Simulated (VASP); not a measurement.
A run of VASP 6.6.1 is set up as follows.

File INCAR:

```
SYSTEM = Be4Au3
PREC     = Accurate       ! precision mode
ENCUT    = 520            ! plane-wave cutoff, eV
EDIFF    = 1E-6           ! SCF threshold, eV
ISMEAR   = 0              ! smearing method
SIGMA    = 0.1            ! smearing width, eV
LREAL    = .FALSE.        ! projectors in reciprocal space
LASPH    = .TRUE.         ! aspherical terms in the spheres
NELM     = 60             ! most SCF steps
ALGO     = Fast           ! electronic algorithm
ISIF     = 2              ! what is computed and relaxed
LWAVE    = .FALSE.        ! write WAVECAR
LCHARG   = .TRUE.         ! write CHGCAR
GGA      = PE             ! functional
LELF     = .TRUE.         ! ELF
LVHAR    = .TRUE.       
NBANDS   = 30             ! bands
```

The input KPOINTS:

```
Automatic mesh
0
G
  3 3 3
  0 0 0
```

POSCAR

```
Be4Au3
1.0
    4.6767610000      0.0000000000      0.0000000000
    0.0000000000      4.6767610000      0.0000000000
    0.0000000000      0.0000000000      4.6767610000
Au Be
3 4
Direct
    0.1634051858      0.1546082855      0.1302884625
    0.3901073841      0.6988082136      0.7824103049
    0.8160759124      0.6964414046      0.3553985333
    0.8896169806      0.8215957583      0.8539375863
    0.6569213180      0.2050983576      0.2327771293
    0.3241591777      0.5931117712      0.2908491582
    0.2657063297      0.2075141321      0.6240917592
```

Potentials or basis: VASP PAW PBE potentials, release 64 (Au, Be).

Launch:

```bash
$ cat potpaw_PBE.64/Au/POTCAR potpaw_PBE.64/Be/POTCAR > POTCAR
$ mpirun -np 1 vasp_std > vasp.out
```

Predict the band gap on the k mesh.

none (metal or under the smearing width).

Predict the pressure.

-3.4 GPa.

Forces in eV/Å, atoms in the order of the input:
```
Au  -0.009  0.000  0.002
Au   0.001 -0.007 -0.003
Au   0.004  0.002 -0.006
Be  -0.014  0.005  0.004
Be   0.002 -0.003 -0.007
Be   0.022  0.000  0.012
Be  -0.005  0.003 -0.002
```

Caveat: the k mesh is coarse (spacing up to 0.45 Å⁻¹), so the values aren't converged. Spin-orbit coupling is left out, which matters for the levels of Au.

Time and hardware: the PBE single point behind this (7 atoms in its input) took 82 s of wall time on one MPI rank of AMD EPYC 7R43 (Zen 3). The host was shared, so the time is rough.
